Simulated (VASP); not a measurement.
# Lattice of SnPt across functionals and dispersion corrections

Aim: relax SnPt at several levels and hold each cell against experiment. The levels: PBEsol, LDA, PBE, r2SCAN and PBEsol + D3(BJ). LASPH is on for some levels and off for others; the table marks which. The start is a cell from a database of measured crystal structures.

Program: VASP 6.6.1. Level of theory: PBEsol; plane waves and PAW (Sn_d, Pt), in the first sound run; inputs show where later runs differ. Results are calculated unless marked as measured.

Most raw output is cut from this account.

**1. The starting structure**

Before any relaxation, the start is as follows. It takes space group P6_3/mmc (No. 194, hexagonal). Conventional cell: a = 4.108 Å, b = 4.108 Å, c = 5.450 Å, α = 90.00°, β = 90.00°, γ = 120.00°. Nearest to Sn lie 6 Pt at 2.74 Å. Nearest to Pt lie 2 Pt at 2.73 Å and 6 Sn at 2.74 Å. Farther neighbours are not listed.

As a file:

```xyz
4
Lattice="4.1080 0.0000 0.0000 -2.0540 3.5576 0.0000 0.0000 0.0000 5.4500" Properties=species:S:1:pos:R:3 pbc="T T T"
Sn    0.0000    2.3718    1.3625
Sn    2.0540    1.1859    4.0875
Pt    0.0000    0.0000    0.0000
Pt    0.0000    0.0000    2.7250
```

**2. Relaxation with PBEsol**

Properties are meant for the cell that this level of theory prefers, so cell and atoms are relaxed first (ISIF = 3) until forces and stress are small; EDIFFG sets the threshold. PBEsol restores the gradient expansion of exchange and is tuned for the cells of solids.

INCAR

```
SYSTEM = SnPt
PREC = Accurate
ENCUT = 520
EDIFF = 1E-06
NELM = 100
ISMEAR = -1
SIGMA = 0.05
LREAL = .FALSE.
ALGO = Normal
GGA = PS
NBANDS = 30
LORBIT = 11
LWAVE = .FALSE.
LCHARG = .FALSE.
KPAR = 2
IBRION = 2
NSW = 60
ISIF = 3
EDIFFG = -0.01
```

POSCAR

```
SnPt
1.0
    4.1080000000      0.0000000000      0.0000000000
   -2.0540000000      3.5576323587      0.0000000000
    0.0000000000      0.0000000000      5.4500000000
Sn Pt
2 2
Direct
    0.3333333333      0.6666666667      0.2500000000
    0.6666666667      0.3333333333      0.7500000000
    0.0000000000      0.0000000000      0.0000000000
    0.0000000000      0.0000000000      0.5000000000
```

KPOINTS

```
Automatic mesh
0
Gamma
6 6 4
0 0 0
```

PAW data sets: Sn_d and Pt (PBE family, release 64).

The run is started by

```bash
$ mpirun -np 2 vasp_std
```

Elapsed: 48 s, on 2 MPI ranks of AMD EPYC 9R45, shared host; peak memory 0.42 GiB.

The k-mesh is coarse for a metal. The PAW data sets were made with PBE, which is usual practice but a small mismatch for other functionals. The run keeps the 24 symmetry operations of its start, so it cannot find a distortion of lower symmetry.

Step by step:

```csv
step,energy less that of the first step (eV),largest force (eV/Å),pressure (GPa),volume (Å³)
1,0.0000,0.0000,0.69,79.65
2,-0.0005,0.0000,-1.00,80.64
3,-0.0018,0.0000,-0.24,80.19
4,-0.0021,0.0000,0.08,80.07
5,-0.0022,0.0000,0.01,80.10
```

```csv
"conventional cell, symmetrised",before,after,change
a (Å),4.108,4.125,+0.4 %
b (Å),4.108,4.125,+0.4 %
c (Å),5.450,5.435,-0.3 %
volume (Å³/atom),19.91,20.03,+0.6 %
```

The relaxed structure:

```
Sn Pt
1.0
     4.12530    0.00000    0.00000
    -2.06265    3.57261    0.00000
     0.00000    0.00000    5.43509
Sn Pt
2 2
Direct
  0.33333 0.66667 0.25000
  0.66667 0.33333 0.75000
  0.00000 0.00000 0.00000
  0.00000 0.00000 0.50000
```

Numbers from this step:

* electrons: 48
* bands: 30
* irreducible k-points: 21
* symmetry operations: 24
* free energy (TOTEN): -24.77 eV
* energy at zero smearing: -24.76 eV
* Fermi energy: 9.612 eV
* pressure: 0.01323 GPa
* metallic: yes
* SCF cycles over all ionic steps: 38

It ends with forces that vanish by symmetry and a pressure of 0.01 GPa. The volume lies +0.6 % from that of the database's start. The conventional cell has a = 4.125 and c = 5.435 Å.

**3. Relaxation with LDA**

This step: LDA; plane waves and PAW (Sn_d, Pt) (VASP 6.6.1).

LDA, the lowest rung, knows the local density alone.

INCAR, as its differences from that of step 2:

```diff
@@ -9,3 +9,3 @@
 ALGO = Normal
-GGA = PS
+GGA = CA
 NBANDS = 30
```

POSCAR is that of step 2.

KPOINTS is that of step 2.

The run is started by

```bash
$ mpirun -np 2 vasp_std
```

It took 46 s on 2 MPI ranks; peak memory 0.37 GiB.

The PAW data sets were made with PBE, though LDA sets exist; this is a small mismatch.

Relaxation path:

```csv
step,energy less that of the first step (eV),largest force (eV/Å),pressure (GPa),volume (Å³)
1,0.0000,0.0000,-1.78,79.65
2,0.0133,0.0000,3.64,77.12
3,-0.0056,0.0000,0.01,78.74
4,-0.0056,0.0000,0.09,78.73
5,-0.0057,0.0000,0.04,78.77
```

```csv
"conventional cell, symmetrised",before,after,change
a (Å),4.108,4.099,-0.2 %
b (Å),4.108,4.099,-0.2 %
c (Å),5.450,5.414,-0.7 %
volume (Å³/atom),19.91,19.69,-1.1 %
```

The relaxed structure:

```xyz
4
Lattice="4.0985 0.0000 0.0000 -2.0493 3.5494 0.0000 0.0000 0.0000 5.4144" Properties=species:S:1:pos:R:3 pbc="T T T"
Sn    0.0000    2.3663    1.3536
Sn    2.0493    1.1831    4.0608
Pt    0.0000    0.0000    0.0000
Pt    0.0000    0.0000    2.7072
```

This step gave:

- free energy (TOTEN): -26.48 eV
- energy at zero smearing: -26.48 eV
- Fermi energy: 9.741 eV
- pressure: 0.04341 GPa
- SCF cycles over all ionic steps: 40

It ends at 19.69 Å³/atom, -1.1 % from the start, with 0.04 GPa left. The conventional cell has a = 4.099 and c = 5.414 Å.

**4. Relaxation with PBE**

This step: PBE; plane waves and PAW (Sn_d, Pt) (VASP 6.6.1).

PBE, the usual starting point, adds the gradient of the density.

INCAR, as its differences from that of step 3:

```diff
@@ -9,3 +9,3 @@
 ALGO = Normal
-GGA = CA
+GGA = PE
 NBANDS = 30
```

POSCAR is that of step 3.

KPOINTS is that of step 3.

The run is started by

```bash
$ mpirun -np 2 vasp_std
```

The job ended after 59 s (2 MPI ranks; peak memory 0.43 GiB).

Step by step:

```csv
step,energy less that of the first step (eV),largest force (eV/Å),pressure (GPa),volume (Å³)
1,0.0000,0.0000,6.73,79.65
2,0.0811,0.0000,-7.46,89.69
3,-0.0761,0.0000,-0.08,83.53
4,-0.0761,0.0000,0.01,83.45
5,-0.0781,0.0000,0.04,83.53
6,-0.0781,0.0000,0.03,83.54
```

```csv
"conventional cell, symmetrised",before,after,change
a (Å),4.108,4.186,+1.9 %
b (Å),4.108,4.186,+1.9 %
c (Å),5.450,5.504,+1.0 %
volume (Å³/atom),19.91,20.88,+4.9 %
```

Final coordinates:

```cif
data_structure
_symmetry_space_group_name_H-M 'P 1'
_symmetry_Int_Tables_number 1
_cell_length_a 4.1864
_cell_length_b 4.1864
_cell_length_c 5.5038
_cell_angle_alpha 90.000
_cell_angle_beta 90.000
_cell_angle_gamma 120.000
_cell_volume 83.54
loop_
_atom_site_label
_atom_site_type_symbol
_atom_site_fract_x
_atom_site_fract_y
_atom_site_fract_z
_atom_site_occupancy
Sn1 Sn 0.33333 0.66667 0.25000 1
Sn2 Sn 0.66667 0.33333 0.75000 1
Pt3 Pt 0.00000 0.00000 0.00000 1
Pt4 Pt 0.00000 0.00000 0.50000 1
```

It ends at 20.88 Å³/atom, +4.9 % from the start, with 0.03 GPa left. The conventional cell has a = 4.186 and c = 5.504 Å.

**5. Relaxation with r2SCAN**

This step: r2SCAN; plane waves and PAW (Sn_d, Pt) (VASP 6.6.1).

r2SCAN adds the kinetic-energy density, costs more than a GGA and is run with LASPH.

INCAR, as its differences from that of step 4:

```diff
@@ -9,3 +9,4 @@
 ALGO = Normal
-GGA = PE
+METAGGA = R2SCAN
+LASPH = .TRUE.
 NBANDS = 30
```

POSCAR is that of step 4.

KPOINTS is that of step 4.

The run is started by

```bash
$ mpirun -np 2 vasp_std
```

Elapsed: 3.9 min, on 2 MPI ranks; peak memory 0.45 GiB.

Step by step:

```csv
step,energy less that of the first step (eV),largest force (eV/Å),pressure (GPa),volume (Å³)
1,0.0000,0.0000,3.19,79.65
2,0.0304,0.0000,-4.77,84.30
3,-0.0161,0.0000,-0.01,81.32
4,-0.0161,0.0000,0.04,81.29
5,-0.0164,0.0000,0.05,81.32
```

```csv
"conventional cell, symmetrised",before,after,change
a (Å),4.108,4.141,+0.8 %
b (Å),4.108,4.141,+0.8 %
c (Å),5.450,5.477,+0.5 %
volume (Å³/atom),19.91,20.33,+2.1 %
```

Final coordinates:

```cif
data_structure
_symmetry_space_group_name_H-M 'P 1'
_symmetry_Int_Tables_number 1
_cell_length_a 4.1407
_cell_length_b 4.1407
_cell_length_c 5.4769
_cell_angle_alpha 90.000
_cell_angle_beta 90.000
_cell_angle_gamma 120.000
_cell_volume 81.32
loop_
_atom_site_label
_atom_site_type_symbol
_atom_site_fract_x
_atom_site_fract_y
_atom_site_fract_z
_atom_site_occupancy
Sn1 Sn 0.33333 0.66667 0.25000 1
Sn2 Sn 0.66667 0.33333 0.75000 1
Pt3 Pt 0.00000 0.00000 0.00000 1
Pt4 Pt 0.00000 0.00000 0.50000 1
```

It ends at 20.33 Å³/atom, +2.1 % from the start, with 0.05 GPa left. The conventional cell has a = 4.141 and c = 5.477 Å.

**6. Relaxation with PBEsol + D3(BJ)**

This step: PBEsol with D3(BJ); plane waves and PAW (Sn_d, Pt) (VASP 6.6.1).

A dispersion term adds the long-range attraction that semilocal functionals lack. D3 with Becke-Johnson damping keeps a finite attraction at short range.

INCAR, as its differences from that of step 5:

```diff
@@ -9,4 +9,4 @@
 ALGO = Normal
-METAGGA = R2SCAN
-LASPH = .TRUE.
+GGA = PS
+IVDW = 12
 NBANDS = 30
```

POSCAR is that of step 5.

KPOINTS is that of step 5.

The run is started by

```bash
$ mpirun -np 2 vasp_std
```

It took 54 s on 2 MPI ranks; peak memory 0.45 GiB; 1.8 min of CPU time.

Dispersion corrections of this kind ignore metallic screening and tend to overbind metals.

It ends at 19.44 Å³/atom, -2.4 % from the start, with -0.07 GPa left. The conventional cell has a = 4.078 and c = 5.400 Å. Against plain PBEsol, the dispersion term moves a by -1.1 % and c by -0.6 %.

**7. The cells as a table**

This step: relaxed cells at several levels; plane waves and PAW (VASP 6.6.1).

This step runs nothing: it gathers the runs above.

Lengths are those of the conventional cell; cost is the wall time of each run, as given at its step, times its ranks, without the set-up around it; LASPH differs between rows, which moves results and costs too. Results by level, by row:

```csv
level,volume (Å³/atom),change from the start (%),a (Å),c (Å),cost (core minutes),LASPH
PBEsol,20.03,0.6,4.125,5.435,1.6,off
LDA,19.69,-1.1,4.099,5.414,1.53,off
PBE,20.88,4.9,4.186,5.504,1.97,off
r2SCAN,20.33,2.1,4.141,5.477,7.83,on
PBEsol + D3(BJ),19.44,-2.4,4.078,5.4,1.8,off
```

**8. Results**

```yaml
volume_pbesol: 20.03 Å³/atom
volume_lda: 19.69 Å³/atom
volume_pbe: 20.88 Å³/atom
volume_r2scan: 20.33 Å³/atom
volume_pbesol_d3_bj: 19.44 Å³/atom
```

For SnPt the levels give volumes between 19.44 Å³/atom (PBEsol + D3(BJ)) and 20.88 Å³/atom (PBE), a spread of 7.4 %, while the cost of the finished runs spans a factor of 5.1. Against the volume of the start, a cell from experiment, PBEsol comes nearest (+0.6 %) and PBE lies farthest (+4.9 %); thermal expansion is in that cell alone. Within 2 % of it: PBEsol and LDA. The costs hold the number of ionic steps as well as the price of the functional. Against the listed lengths the levels give a from -0.7 % to +1.9 % and c from -0.9 % to +1.0 %. Adding D3(BJ) to PBEsol changes the volume by -2.9 % (a by -1.1 % and c by -0.6 %). Pairwise corrections of the D and TS kind ignore the screening in a metal, so they may overbind here. Within 0.02 Å all end in space group P6_3/mmc; the runs can't lower the symmetry of the start. The k-sampling is coarse for a metal, so the Fermi level, pressures and the shape of the cell carry errors. Spin-orbit coupling is left out. LASPH is on for some levels and off for others, so differences between them are not the functional's alone. Each is a single relaxation on the plane waves of the start cell, so larger changes of volume carry a basis-set error that was not tested here. Zero-point and thermal expansion are not included.

[Lines on the potential files, build, host, timing and source positions are cut from VASP's logs without a mark.]

[Logs are printed without paths, hosts, clocks, repeated set-up lines and the standing remarks that a program may print on its own settings, such as how far it seeks lower states.]

[Hosts, paths, dates, database ids (printed as entryN), source tags and the programs' standing remarks are cut or masked in the printed files.]

[A measured line is paired with the nearest computed mode of its activity, which favours agreement.]

[In band tables of VASP the shares of atoms and orbitals are scaled to a sum of 1 inside the atoms' spheres.]
